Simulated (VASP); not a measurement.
# CuPd (Skaergaardite) in VASP: notebook

CuPd (Skaergaardite) is run at these levels: PBEsol; tasks: single point.

Program: VASP 6.6.1. These are calculated values, not measurements. Logs are shortened: lines on timing, memory, paths and dates and some standing lists are left out, and cuts for length are marked.

**1. The cell of the first run**

It takes space group Pm-3m (No. 221, cubic). The conventional cell has a = 2.988 Å, b = 2.988 Å, c = 2.988 Å, α = 90.00°, β = 90.00°, γ = 90.00°. Cu (site symmetry m-3m) has 8 Pd at 2.59 Å and 6 Cu at 2.99 Å within 3.4 Å. Pd (site symmetry m-3m) has 8 Cu at 2.59 Å and 6 Pd at 2.99 Å within 3.4 Å.

**2. Single point, PBEsol**

File INCAR:

```
SYSTEM = CuPd
PREC = Accurate
ENCUT = 520
EDIFF = 1E-6
ISMEAR = 0
SIGMA = 0.1
LREAL = .FALSE.
LASPH = .TRUE.
NELM = 60
ALGO = Normal
ISIF = 2
LWAVE = .FALSE.
LCHARG = .FALSE.
GGA = PS
NBANDS = 18
```

File KPOINTS:

```
regular mesh
0
G
  5 5 5
  0 0 0
```

File POSCAR:

```
CuPd
1.0
    2.9880000000      0.0000000000      0.0000000000
    0.0000000000      2.9880000000      0.0000000000
    0.0000000000      0.0000000000      2.9880000000
Cu Pd
1 1
Direct
    0.0000000000      0.0000000000      0.0000000000
    0.5000000000      0.5000000000      0.5000000000
```

Potentials or basis: VASP PAW PBE potentials, release 64 (Cu, Pd).

Run with:

```
cat potpaw_PBE.64/Cu/POTCAR potpaw_PBE.64/Pd/POTCAR > POTCAR
mpirun -np 1 vasp_std > vasp.out
```

OUTCAR:

```text
SYSTEM = CuPd
   PREC = Accurate
   ENCUT = 520
   EDIFF = 1E-6
   ISMEAR = 0
   LREAL = .FALSE.
   LASPH = .TRUE.
   NELM = 60
   ISIF = 2
   GGA = PS

 ion  position               nearest neighbor table
   1  0.000  0.000  0.000-   2 2.59   2 2.59   2 2.59   2 2.59   2 2.59   2 2.59   2 2.59   2 2.59

   2  0.500  0.500  0.500-   1 2.59   1 2.59   1 2.59   1 2.59   1 2.59   1 2.59   1 2.59   1 2.59

  LATTYP: Found a simple cubic cell.
 ALAT       =     2.9880000000

  Lattice vectors:

 A1 = (   2.9880000000,   0.0000000000,   0.0000000000)
 A2 = (   0.0000000000,   2.9880000000,   0.0000000000)
 A3 = (   0.0000000000,   0.0000000000,   2.9880000000)

Analysis of symmetry for initial positions (statically):
=====================================================================
 Subroutine PRICEL returns:
 Original cell was already a primitive cell.

 Routine SETGRP: Setting up the symmetry group for a
 simple cubic supercell.

 Subroutine GETGRP returns: Found 48 space group operations
 (whereof 48 operations were pure point group operations)
 out of a pool of 48 trial point group operations.

The static configuration has the point symmetry O_h .

Analysis of symmetry for dynamics (positions and initial velocities):
=====================================================================
 Subroutine PRICEL returns:
 Original cell was already a primitive cell.

 Routine SETGRP: Setting up the symmetry group for a
 simple cubic supercell.

 Subroutine GETGRP returns: Found 48 space group operations
 (whereof 48 operations were pure point group operations)
 out of a pool of 48 trial point group operations.

The dynamic configuration has the point symmetry O_h .

 Subroutine INISYM returns: Found 48 space group operations
 (whereof 48 operations are pure point group operations),
 and found     1 'primitive' translations

----------------------------------------------------------------------------------------

                                     Primitive cell

  volume of cell :      26.6773

  direct lattice vectors                    reciprocal lattice vectors
     2.988000000  0.000000000  0.000000000     0.334672021  0.000000000  0.000000000
     0.000000000  2.988000000  0.000000000     0.000000000  0.334672021  0.000000000
     0.000000000  0.000000000  2.988000000     0.000000000  0.000000000  0.334672021

  length of vectors
     2.988000000  2.988000000  2.988000000     0.334672021  0.334672021  0.334672021

[... 64 lines left out ...]
   NELM   =     60;   NELMIN=  2; NELMDL= -5     # of ELM steps
   EDIFF  = 0.1E-05   stopping-criterion for ELM
   LREAL  =      F    real-space projection
   EDIFFG = 0.1E-04   stopping-criterion for IOM
   NSW    =      0    number of steps for IOM
   IBRION =     -1    ionic relax: 0-MD 1-quasi-New 2-CG
   NFREE  =      0    steps in history (QN), initial steepest desc. (CG)
   ISIF   =      2    stress and relaxation
   ISYM   =      2    0-nonsym 1-usesym 2-fastsym
   POTIM  = 0.5000    time-step for ionic-motion
   TEBEG  =    0.0;   TEEND  =   0.0 temperature during run
   PSTRESS=    0.0 pullay stress
   NELECT =      21.0000    total number of electrons
   NUPDOWN=      -1.0000    fix difference up-down
   EMIN   =  10.00;   EMAX   =-10.00  energy-range for DOS
   EFERMI =   0.00;   METHOD = LEGACY
   ISMEAR =     0;   SIGMA  =   0.10  broadening in eV -4-tet -1-fermi 0-gaus
   EFERMI_NEDOS =   21; number of points for ismear=-14 and -15
   IALGO  =     38    algorithm
   IMIX   =      4    mixing-type and parameters
     AMIX     =   0.40;   BMIX     =  1.00
     AMIX_MAG =   1.60;   BMIX_MAG =  1.00
  volume/ion in A,a.u.               =      13.34        90.01
  Fermi-wavevector in a.u.,A,eV,Ry     =   1.511590  2.856491 31.088010  2.284904
  Thomas-Fermi vector in A             =   2.621627
   LORBIT       =      0    0 simple, 1 ext, 2 COOP (PROOUT), +10 PAW based schemes
   GGA     = PS    functional components
   LHFCALC =     F    Hartree Fock is set to
   AEXX    =    0.0000 exact exchange contribution
   IVDW    =     0    specifies the selected vdW correction
   LEPSILON=     F    determine dielectric tensor
   LRPA    =     F    only Hartree local field effects (RPA)
 non-spin polarized calculation
 Gauss-broadening in eV      SIGMA  =   0.10
  energy-cutoff  :      520.00
  volume of cell :       26.68
 maximum number of plane-waves:       739
 NGX is ok and might be reduce to    24
   NGX = 11   NGY = 11   NGZ = 11

 number of electron      21.0000025 magnetization

 Free energy of the ion-electron system (eV)
  ---------------------------------------------------
  ext. energy  EPLUGINS =         0.00000000
  ---------------------------------------------------
  free energy    TOTEN  =       -10.47819973 eV

  energy without entropy =      -10.47039451  energy(sigma->0) =      -10.47429712

 E-fermi :   8.1354     XC(G=0): -13.1345

 val. band max:        8.1255771593   @ k =   0.4000   0.4000   0.0000
 cond. band min:       8.3939798577   @ k =   0.4000   0.2000   0.2000
 fundamental gap:      0.2684026983
 Fermi energy:         8.1353541869

 k-point     1 :       0.0000    0.0000    0.0000
  band No.  band energies     occupation
      1       0.3697      2.00000
      2       3.6432      2.00000
      3       3.6432      2.00000
      4       5.6991      2.00000
      5       5.6991      2.00000
      6       5.6991      2.00000
[... 187 lines left out ...]
      5       5.4849      2.00000
      6       5.4849      2.00000
[... 10 lines left out ...]
     17      19.1500      0.00000
     18      22.6973      0.00000

------------------------ aborting loop because EDIFF is reached ----------------------------------------

  FORCE on cell =-STRESS in cart. coord.  units (eV):
  Direction    XX          YY          ZZ          XY          YZ          ZX
  --------------------------------------------------------------------------------------
  -------------------------------------------------------------------------------------
  Total       -0.8389845     -0.8389845     -0.8389845     -0.0000000     -0.0000000      0.0000000
  in kB      -50.3874919    -50.3874919    -50.3874919     -0.0000000     -0.0000000      0.0000000
  external PRESSURE =     -50.3874919 kB  Pullay stress =       0.0000000 kB

 VOLUME and BASIS-vectors are now :
 -----------------------------------------------------------------------------
  energy-cutoff  :      520.00
  volume of cell :       26.68
      direct lattice vectors                 reciprocal lattice vectors
     2.988000000  0.000000000  0.000000000     0.334672021  0.000000000  0.000000000
     0.000000000  2.988000000  0.000000000     0.000000000  0.334672021  0.000000000
     0.000000000  0.000000000  2.988000000     0.000000000  0.000000000  0.334672021

 POSITION                                       TOTAL-FORCE (eV/Angst)
 -----------------------------------------------------------------------------------
      0.00000      0.00000      0.00000         0.000000      0.000000      0.000000
      1.49400      1.49400      1.49400         0.000000      0.000000      0.000000
 -----------------------------------------------------------------------------------
    total drift:                                0.000000      0.000000     -0.000000

  FREE ENERGIE OF THE ION-ELECTRON SYSTEM (eV)
  ---------------------------------------------------
  free  energy   TOTEN  =       -10.4781997262 eV

  energy  without entropy=      -10.4703945094  energy(sigma->0) =      -10.47429712
```

Run time: 5 s. Hardware: 1 thread of Intel Xeon 6975P-C, shared host; peak memory 0.14 GiB.

What came out:

- Free energy: -10.4782 eV
- Pressure: -5.0 GPa

Caveat: the k points lie up to 0.42 Å⁻¹ apart; the PAW data sets were made with another functional, which shifts forces and pressure a little.

**3. Single point, PBEsol**

File INCAR:

```
SYSTEM = CuPd
PREC = Accurate ; ENCUT = 520
EDIFF = 1E-7 ; ISMEAR = 0
SIGMA = 0.1 ; LREAL = .False.
LASPH = .True. ; NELM = 60
ALGO = Normal ; ISIF = 2
LWAVE = .False. ; LCHARG = .False.
GGA = PS ; NBANDS = 18
```

File KPOINTS:

```
Automatic mesh
0
Gamma
  5 5 5
  0 0 0
```

Edit POSCAR of step 2 so:

```diff
@@ -8,3 +8,3 @@
 Direct
-    0.0000000000      0.0000000000      0.0000000000
+    0.0000000000      0.0000000000     -0.0334672021
     0.5000000000      0.5000000000      0.5000000000
```

Potentials or basis: VASP PAW PBE potentials, release 64 (Cu, Pd).

Run with:

```
cat potpaw_PBE.64/Cu/POTCAR potpaw_PBE.64/Pd/POTCAR > POTCAR
mpirun -np 1 vasp_std > vasp.out
```

It took 9.3 s on 1 thread of Intel Xeon 6975P-C, shared host; peak memory 0.14 GiB.

Results (log left out):

* Free energy: -10.4469 eV
* Pressure: -4.3 GPa
* Largest force: 0.623 eV/Å

Forces in eV/Å, atoms in the order of the input:
```
Cu   0.000  0.000  0.623
Pd   0.000  0.000 -0.623
```

Stress tensor (GPa, compression positive):
```
-4.00  0.00  0.00
 0.00 -4.00  0.00
 0.00  0.00 -4.82
```

Levels at points of the mesh, in eV from the Fermi level:
```
           k point  band 7  band 8  band 9  band 10  band 11  band 12  band 13  band 14  band 15  band 16
(0.00, 0.00, 0.00)   -1.14   -1.10   -0.15    -0.15    -0.11     8.96     8.96     9.03    15.97    16.01
```

Caveat: the k points lie up to 0.42 Å⁻¹ apart; the PAW data sets were made with another functional, which shifts forces and pressure a little.

**4. Single point, PBEsol**

File INCAR:

```
SYSTEM = CuPd
PREC = Accurate ; ENCUT = 520
EDIFF = 1E-6 ; ISMEAR = 0
SIGMA = 0.1 ; LREAL = .FALSE.
LASPH = .TRUE. ; NELM = 80
ALGO = Normal ; ISIF = 2
LWAVE = .FALSE. ; LCHARG = .FALSE.
GGA = PS ; NBANDS = 18
```

File KPOINTS:

```
regular mesh
0
G
  5 5 5
  0 0 0
```

Edit POSCAR of step 3 so:

```diff
@@ -8,3 +8,3 @@
 Direct
-    0.0000000000      0.0000000000     -0.0334672021
+    0.0000000000      0.0000000000     -0.0167336011
     0.5000000000      0.5000000000      0.5000000000
```

Run with:

```
cat potpaw_PBE.64/Cu/POTCAR potpaw_PBE.64/Pd/POTCAR > POTCAR
mpirun -np 1 vasp_std > vasp.out
```

Run time: 8 s. Hardware: 1 thread of Intel Xeon 6975P-C, shared host; peak memory 0.14 GiB.

The run converged. Its results:

| Quantity | Value |
| --- | --- |
| Free energy | -10.4703 eV |
| Pressure | -4.8 GPa |
| Largest force | 0.313 eV/Å |

Forces on the atoms (eV/Å):
```
Cu   0.000  0.000  0.313
Pd   0.000  0.000 -0.313
```

Stress tensor (GPa, compression positive):
```
-4.72  0.00  0.00
 0.00 -4.72  0.00
 0.00  0.00 -4.92
```

Levels at points of the mesh, in eV from the Fermi level:
```
           k point  band 7  band 8  band 9  band 10  band 11  band 12  band 13  band 14  band 15  band 16
(0.00, 0.00, 0.00)   -1.12   -1.11   -0.14    -0.14    -0.13     8.95     8.95     8.97    16.00    16.01
```

Caveat: the k points lie up to 0.42 Å⁻¹ apart; the PAW data sets were made with another functional, which shifts forces and pressure a little.

(Part 1 of 2 ends here.)
